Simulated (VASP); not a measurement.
# CoOs (P-6m2) in VASP: a series of runs

CoOs is run at these levels: PBEsol; tasks: single point.

All numbers are computed with VASP 6.6.1; they aren't measurements. Logs are shortened: lines on timing, memory, paths and dates and some standing lists are left out, and cuts for length are marked.

## 1. The cell of the first run

It takes space group P-6m2 (No. 187, hexagonal). Conventional cell: a = 2.671 Å, b = 2.671 Å, c = 4.117 Å, α = 90.00°, β = 90.00°, γ = 120.00°. Within 3.4 Å of Co (site symmetry -6m2) lie 6 Os at 2.57 Å and 6 Co at 2.67 Å. Os (site symmetry -6m2) has 6 Co at 2.57 Å and 6 Os at 2.67 Å within 3.4 Å.

## 2. Single point, PBEsol, collinear spin, ferromagnetic start

The input, INCAR:

```
PREC = Accurate
ENCUT = 520
EDIFF = 1E-6
ISMEAR = -1
SIGMA = 0.1
LREAL = F
LASPH = T
NELM = 150
ALGO = Normal
ISIF = 2
LWAVE = F
LCHARG = T
ISPIN = 2
MAGMOM = 0.9 0
LORBIT = 11
NUPDOWN = 0.9
LMAXMIX = 4
GGA = PS
LELF = T
LVHAR = T
NBANDS = 20
```

The input, KPOINTS:

```
Automatic mesh
0
Gamma
  14 14 8
```

The input, POSCAR:

```
CoOs
1.0
    2.6712738749      0.0000000000      0.0000000000
   -1.3356369374      2.3133910361      0.0000000000
    0.0000000000      0.0000000000      4.1165570000
Co Os
1 1
Direct
    0.6666666667      0.3333333333      0.5000000000
    0.3333333333      0.6666666667      0.0000000000
```

Potentials or basis: VASP PAW PBE potentials, release 64 (Co, Os).

Command:

```console
cat potpaw_PBE.64/Co/POTCAR potpaw_PBE.64/Os/POTCAR > POTCAR
mpirun -np 1 vasp_std > vasp.out
```

OUTCAR:

```text
PREC = Accurate
   ENCUT = 520
   EDIFF = 1E-6
   ISMEAR = -1
   LREAL = F
   LASPH = T
   NELM = 150
   ISIF = 2
   ISPIN = 2
   LORBIT = 11
   NUPDOWN = 0.9
   GGA = PS

 ion  position               nearest neighbor table
   1  0.667  0.333  0.500-   2 2.57   2 2.57   2 2.57   2 2.57   2 2.57   2 2.57
   2  0.333  0.667  0.000-   1 2.57   1 2.57   1 2.57   1 2.57   1 2.57   1 2.57

  LATTYP: Found a hexagonal cell.
 ALAT       =     2.6712738749
 C/A-ratio  =     1.5410464044

  Lattice vectors:

 A1 = (   2.6712738749,   0.0000000000,   0.0000000000)
 A2 = (  -1.3356369374,   2.3133910361,   0.0000000000)
 A3 = (   0.0000000000,   0.0000000000,   4.1165570000)

Analysis of symmetry for initial positions (statically):
=====================================================================
 Subroutine PRICEL returns:
 Original cell was already a primitive cell.

 Routine SETGRP: Setting up the symmetry group for a
 hexagonal supercell.

 Subroutine GETGRP returns: Found 12 space group operations
 (whereof 12 operations were pure point group operations)
 out of a pool of 24 trial point group operations.

The static configuration has the point symmetry D_3h.

Analysis of symmetry for dynamics (positions and initial velocities):
=====================================================================
 Subroutine PRICEL returns:
 Original cell was already a primitive cell.

 Routine SETGRP: Setting up the symmetry group for a
 hexagonal supercell.

 Subroutine GETGRP returns: Found 12 space group operations
 (whereof 12 operations were pure point group operations)
 out of a pool of 24 trial point group operations.

The dynamic configuration has the point symmetry D_3h.

Analysis of structural, dynamic, and magnetic symmetry:
=====================================================================
 Subroutine PRICEL returns:
 Original cell was already a primitive cell.

 Routine SETGRP: Setting up the symmetry group for a
 hexagonal supercell.

 Subroutine GETGRP returns: Found 12 space group operations
 (whereof 12 operations were pure point group operations)
 out of a pool of 24 trial point group operations.

The overall configuration has the point symmetry D_3h.

 Subroutine INISYM returns: Found 12 space group operations
 (whereof 12 operations are pure point group operations),
 and found     1 'primitive' translations

----------------------------------------------------------------------------------------

                                     Primitive cell

  volume of cell :      25.4391

  direct lattice vectors                    reciprocal lattice vectors
     2.671273875  0.000000000  0.000000000     0.374353229  0.216132937  0.000000000
    -1.335636937  2.313391036  0.000000000     0.000000000  0.432265875  0.000000000
     0.000000000  0.000000000  4.116557000     0.000000000  0.000000000  0.242921451

  length of vectors
     2.671273875  2.671273875  4.116557000     0.432265875  0.432265875  0.242921451

  position of ions in fractional coordinates (direct lattice)
     0.666666667  0.333333333  0.500000000
     0.333333333  0.666666667  0.000000000

  ion indices of the primitive-cell ions
   primitive index   ion index
                 1           1
                 2           2

----------------------------------------------------------------------------------------

 KPOINTS: Automatic mesh

Automatic generation of k-mesh.
 Grid dimensions read from file:
 generate k-points for:   14   14    8

 Generating k-lattice:

  Cartesian coordinates                     Fractional coordinates (reciprocal lattice)
     0.026739516  0.015438067  0.000000000     0.071428571  0.000000000  0.000000000
     0.000000000  0.030876134  0.000000000     0.000000000  0.071428571  0.000000000
     0.000000000  0.000000000  0.030365181     0.000000000  0.000000000  0.125000000

  Length of vectors
     0.030876134  0.030876134  0.030365181

  Shift w.r.t. Gamma in fractional coordinates (k-lattice)
     0.000000000  0.000000000  0.000000000

 Subroutine IBZKPT returns following result:
 ===========================================

 Found    120 irreducible k-points:

 Following reciprocal coordinates:
            Coordinates               Weight
  0.000000  0.000000  0.000000      1.000000
  0.071429  0.000000  0.000000      6.000000
  0.142857  0.000000  0.000000      6.000000
  0.214286  0.000000  0.000000      6.000000
  0.285714 -0.000000  0.000000      6.000000
  0.357143  0.000000  0.000000      6.000000
[... 16 lines left out ...]
  0.285714  0.285714  0.000000      6.000000
  0.357143  0.285714  0.000000      6.000000
 [... further k-points ...]
   k-points           NKPTS =    120   k-points in BZ     NKDIM =    120   number of bands    NBANDS=     20
   number of dos      NEDOS =    301   number of ions     NIONS =      2
   total plane-waves  NPLWV =  12800
   dimension x,y,z NGX =    20 NGY =   20 NGZ =   32
   dimension x,y,z NGXF=    40 NGYF=   40 NGZF=   64
   ions per type =               1   1
   NGX,Y,Z   is equivalent  to a cutoff of  12.45, 12.45, 12.92 a.u.
   NGXF,Y,Z  is equivalent  to a cutoff of  24.89, 24.89, 25.85 a.u.
 SYSTEM =  unknown system
   PREC   = accura    normal or accurate (medium, high low for compatibility)
   ISTART =      0    job   : 0-new  1-cont  2-samecut
   ICHARG =      2    charge: 1-file 2-atom 10-const
   ISPIN  =      2    spin polarized calculation?
   LNONCOLLINEAR =      F non collinear calculations
   LSORBIT =      F    spin-orbit coupling
   LASPH  =      T    aspherical Exc in radial PAW
   ENCUT  =  520.0 eV  38.22 Ry    6.18 a.u.   4.97  4.97  7.65*2*pi/ulx,y,z
   NELM   =    150;   NELMIN=  2; NELMDL= -5     # of ELM steps
   EDIFF  = 0.1E-05   stopping-criterion for ELM
   LREAL  =      F    real-space projection
[... 7 lines left out ...]
   TEBEG  =    0.0;   TEEND  =   0.0 temperature during run
   PSTRESS=    0.0 pullay stress
   NELECT =      17.0000    total number of electrons
   NUPDOWN=       0.9000    fix difference up-down
   EMIN   =  10.00;   EMAX   =-10.00  energy-range for DOS
   EFERMI =   0.00;   METHOD = LEGACY
   ISMEAR =    -1;   SIGMA  =   0.10  broadening in eV -4-tet -1-fermi 0-gaus
   EFERMI_NEDOS =   21; number of points for ismear=-14 and -15
   IALGO  =     38    algorithm
   IMIX   =      4    mixing-type and parameters
     AMIX     =   0.40;   BMIX     =  1.00
     AMIX_MAG =   1.60;   BMIX_MAG =  1.00
  volume/ion in A,a.u.               =      12.72        85.84
  Fermi-wavevector in a.u.,A,eV,Ry     =   1.431278  2.704723 27.872299  2.048556
  Thomas-Fermi vector in A             =   2.551032
   LORBIT       =     11    0 simple, 1 ext, 2 COOP (PROOUT), +10 PAW based schemes
   GGA     = PS    functional components
   LHFCALC =     F    Hartree Fock is set to
   AEXX    =    0.0000 exact exchange contribution
   IVDW    =     0    specifies the selected vdW correction
   LEPSILON=     F    determine dielectric tensor
   LRPA    =     F    only Hartree local field effects (RPA)
 spin polarized calculation
  energy-cutoff  :      520.00
  volume of cell :       25.44
 maximum number of plane-waves:       703
 NGX is ok and might be reduce to    20
   NGX =  9   NGY =  9   NGZ = 15

 number of electron      17.0000002 magnetization       0.9000001

 Free energy of the ion-electron system (eV)
  ---------------------------------------------------
  ext. energy  EPLUGINS =         0.00000000
  ---------------------------------------------------
  free energy    TOTEN  =       -19.70836885 eV

  energy without entropy =      -19.63541989  energy(sigma->0) =      -19.67189437

 E-fermi :   9.2406     XC(G=0): -13.7544

 val. band max:        9.2881161020   @ k =   0.2143   0.1429   0.5000
 cond. band min:       9.2453047607   @ k =   0.0714   0.0714   0.5000
 fundamental gap:     -0.0428113413
 Fermi energy:         9.2912561599

 spin component 1

 k-point     1 :       0.0000    0.0000    0.0000
  band No.  band energies     occupation
      1      -0.7593      1.00000
      2       2.8578      1.00000
      3       6.5924      1.00000
      4       6.5924      1.00000
      5       6.9894      1.00000
      6       7.3286      1.00000
[... 12 lines left out ...]
     19      33.3552      0.00000
     20      33.3553      0.00000

 k-point     2 :       0.0714    0.0000    0.0000
  band No.  band energies     occupation
      1      -0.5535      1.00000
      2       3.0000      1.00000
      3       6.3080      1.00000
      4       6.7633      1.00000
      5       7.1714      1.00000
      6       7.2835      1.00000
[... 498 lines left out ...]
 k-point    24 :       0.3571    0.2857    0.0000
  band No.  band energies     occupation
      1       4.1495      1.00000
      2       4.4520      1.00000
      3       4.8988      1.00000
      4       5.3706      1.00000
      5       5.8267      1.00000
      6       6.8672      1.00000
[... 12 lines left out ...]
     19      25.9870      0.00000
     20      38.2331      0.00000

 [... further k-points ...]

 spin component 2

 k-point     1 :       0.0000    0.0000    0.0000
  band No.  band energies     occupation
      1      -0.7365      1.00000
      2       2.9907      1.00000
      3       6.7030      1.00000
      4       6.7030      1.00000
      5       7.8223      1.00000
      6       8.0734      0.99999
[... 12 lines left out ...]
     19      33.5430      0.00000
     20      33.5431      0.00000

 k-point     2 :       0.0714    0.0000    0.0000
  band No.  band energies     occupation
      1      -0.5307      1.00000
      2       3.1365      1.00000
      3       6.4671      1.00000
      4       6.8932      1.00000
      5       7.9122      1.00000
      6       7.9315      1.00000
[... 498 lines left out ...]
 k-point    24 :       0.3571    0.2857    0.0000
  band No.  band energies     occupation
      1       4.3362      1.00000
      2       4.6478      1.00000
      3       5.1607      1.00000
      4       5.5681      1.00000
      5       5.8366      1.00000
      6       7.5318      1.00000
[... 12 lines left out ...]
     19      26.0884      0.00000
     20      38.2848      0.00000

 [... further k-points ...]

------------------------ aborting loop because EDIFF is reached ----------------------------------------

  FORCE on cell =-STRESS in cart. coord.  units (eV):
  Direction    XX          YY          ZZ          XY          YZ          ZX
  --------------------------------------------------------------------------------------
  -------------------------------------------------------------------------------------
  Total       -1.9700148     -1.9700148     -2.0154229     -0.0000000      0.0000000      0.0000000
  in kB     -124.0733389   -124.0733389   -126.9331845     -0.0000000      0.0000000      0.0000000
  external PRESSURE =    -125.0266208 kB  Pullay stress =       0.0000000 kB

 VOLUME and BASIS-vectors are now :
 -----------------------------------------------------------------------------
  energy-cutoff  :      520.00
  volume of cell :       25.44
      direct lattice vectors                 reciprocal lattice vectors
     2.671273875  0.000000000  0.000000000     0.374353229  0.216132937  0.000000000
    -1.335636937  2.313391036  0.000000000     0.000000000  0.432265875  0.000000000
     0.000000000  0.000000000  4.116557000     0.000000000  0.000000000  0.242921451

 POSITION                                       TOTAL-FORCE (eV/Angst)
 -----------------------------------------------------------------------------------
      1.33564      0.77113      2.05828        -0.000000      0.000000      0.000000
     -0.00000      1.54226      0.00000         0.000000      0.000000      0.000000
 -----------------------------------------------------------------------------------
    total drift:                               -0.000000      0.000000      0.000000

  FREE ENERGIE OF THE ION-ELECTRON SYSTEM (eV)
  ---------------------------------------------------
  free  energy   TOTEN  =       -19.7083688465 eV

  energy  without entropy=      -19.6354198870  energy(sigma->0) =      -19.67189437

 total charge

# of ion       s       p       d       tot
------------------------------------------
    1        0.453   0.532   7.283   8.268
    2        0.689   0.745   5.990   7.423
--------------------------------------------------
tot          1.142   1.276  13.273  15.691

 magnetization (x)

# of ion       s       p       d       tot
------------------------------------------
    1       -0.001  -0.006   0.906   0.899
    2       -0.002  -0.015   0.026   0.008
--------------------------------------------------
tot         -0.003  -0.021   0.932   0.908
```

Wall time 64 s (1 thread of Intel Xeon 6975P-C (Granite Rapids), shared host); peak memory 0.22 GiB.

What came out:

| Item | Value |
| --- | --- |
| Free energy | -19.7084 eV |
| Pressure | -12.5 GPa |
| Net moment | 0.90 μB per cell |
| Site moments | Co +0.90; Os +0.01 μB |
| Valence electrons inside the program's atomic spheres | Co 8.27; Os 7.42 |

Stress tensor (GPa, compression positive):
```
-12.41   0.00   0.00
  0.00 -12.41   0.00
  0.00   0.00 -12.69
```

Caveat: the cell stands under tension; the PAW data sets were made with another functional, which shifts forces and pressure a little; spin-orbit coupling is left out, which moves the levels of the heavy elements; the total moment is fixed, so each spin has its own Fermi level.

## 3. Single point, PBEsol, collinear spin, ferromagnetic start

The input, INCAR:

```
SYSTEM = CoOs
PREC     = Accurate       ! precision mode
ENCUT    = 520            ! plane-wave cutoff, eV
EDIFF    = 1E-6           ! SCF threshold, eV
ISMEAR   = -1             ! smearing method
SIGMA    = 0.1            ! smearing width, eV
LREAL    = .False.        ! projectors in reciprocal space
LASPH    = .True.         ! aspherical terms in the spheres
NELM     = 150            ! most SCF steps
ALGO     = Normal         ! electronic algorithm
ISIF     = 2              ! what is computed and relaxed
LWAVE    = .False.        ! write WAVECAR
LCHARG   = .False.        ! write CHGCAR
ISPIN    = 2              ! spin polarisation
MAGMOM   = 1.01 0         ! initial moments
LORBIT   = 11             ! projections on sites
NUPDOWN  = 1.01           ! fixed moment
LMAXMIX  = 4              ! l up to which the mixer works
GGA      = PS             ! functional
NBANDS   = 20             ! bands
```

The input, KPOINTS:

```
Automatic mesh
0
Gamma
  14 14 8
  0 0 0
```

POSCAR is that of step 2.

Potentials or basis: VASP PAW PBE potentials, release 64 (Co, Os).

Command:

```console
cat potpaw_PBE.64/Co/POTCAR potpaw_PBE.64/Os/POTCAR > POTCAR
mpirun -np 1 vasp_std > vasp.out
```

Wall time 57 s (1 thread of Intel Xeon 6975P-C (Granite Rapids), shared host); peak memory 0.22 GiB.

Results (log left out):

| Property | Result |
| --- | --- |
| Free energy | -19.7041 eV |
| Pressure | -12.1 GPa |
| Net moment | 1.01 μB per cell |
| Site moments | Co +0.98; Os +0.04 μB |
| Valence electrons inside the program's atomic spheres | Co 8.27; Os 7.42 |

Stress tensor (GPa, compression positive):
```
-11.96   0.00   0.00
  0.00 -11.96   0.00
  0.00   0.00 -12.25
```

Caveat: the cell stands under tension; the PAW data sets were made with another functional, which shifts forces and pressure a little; spin-orbit coupling is left out, which moves the levels of the heavy elements; the total moment is fixed, so each spin has its own Fermi level.
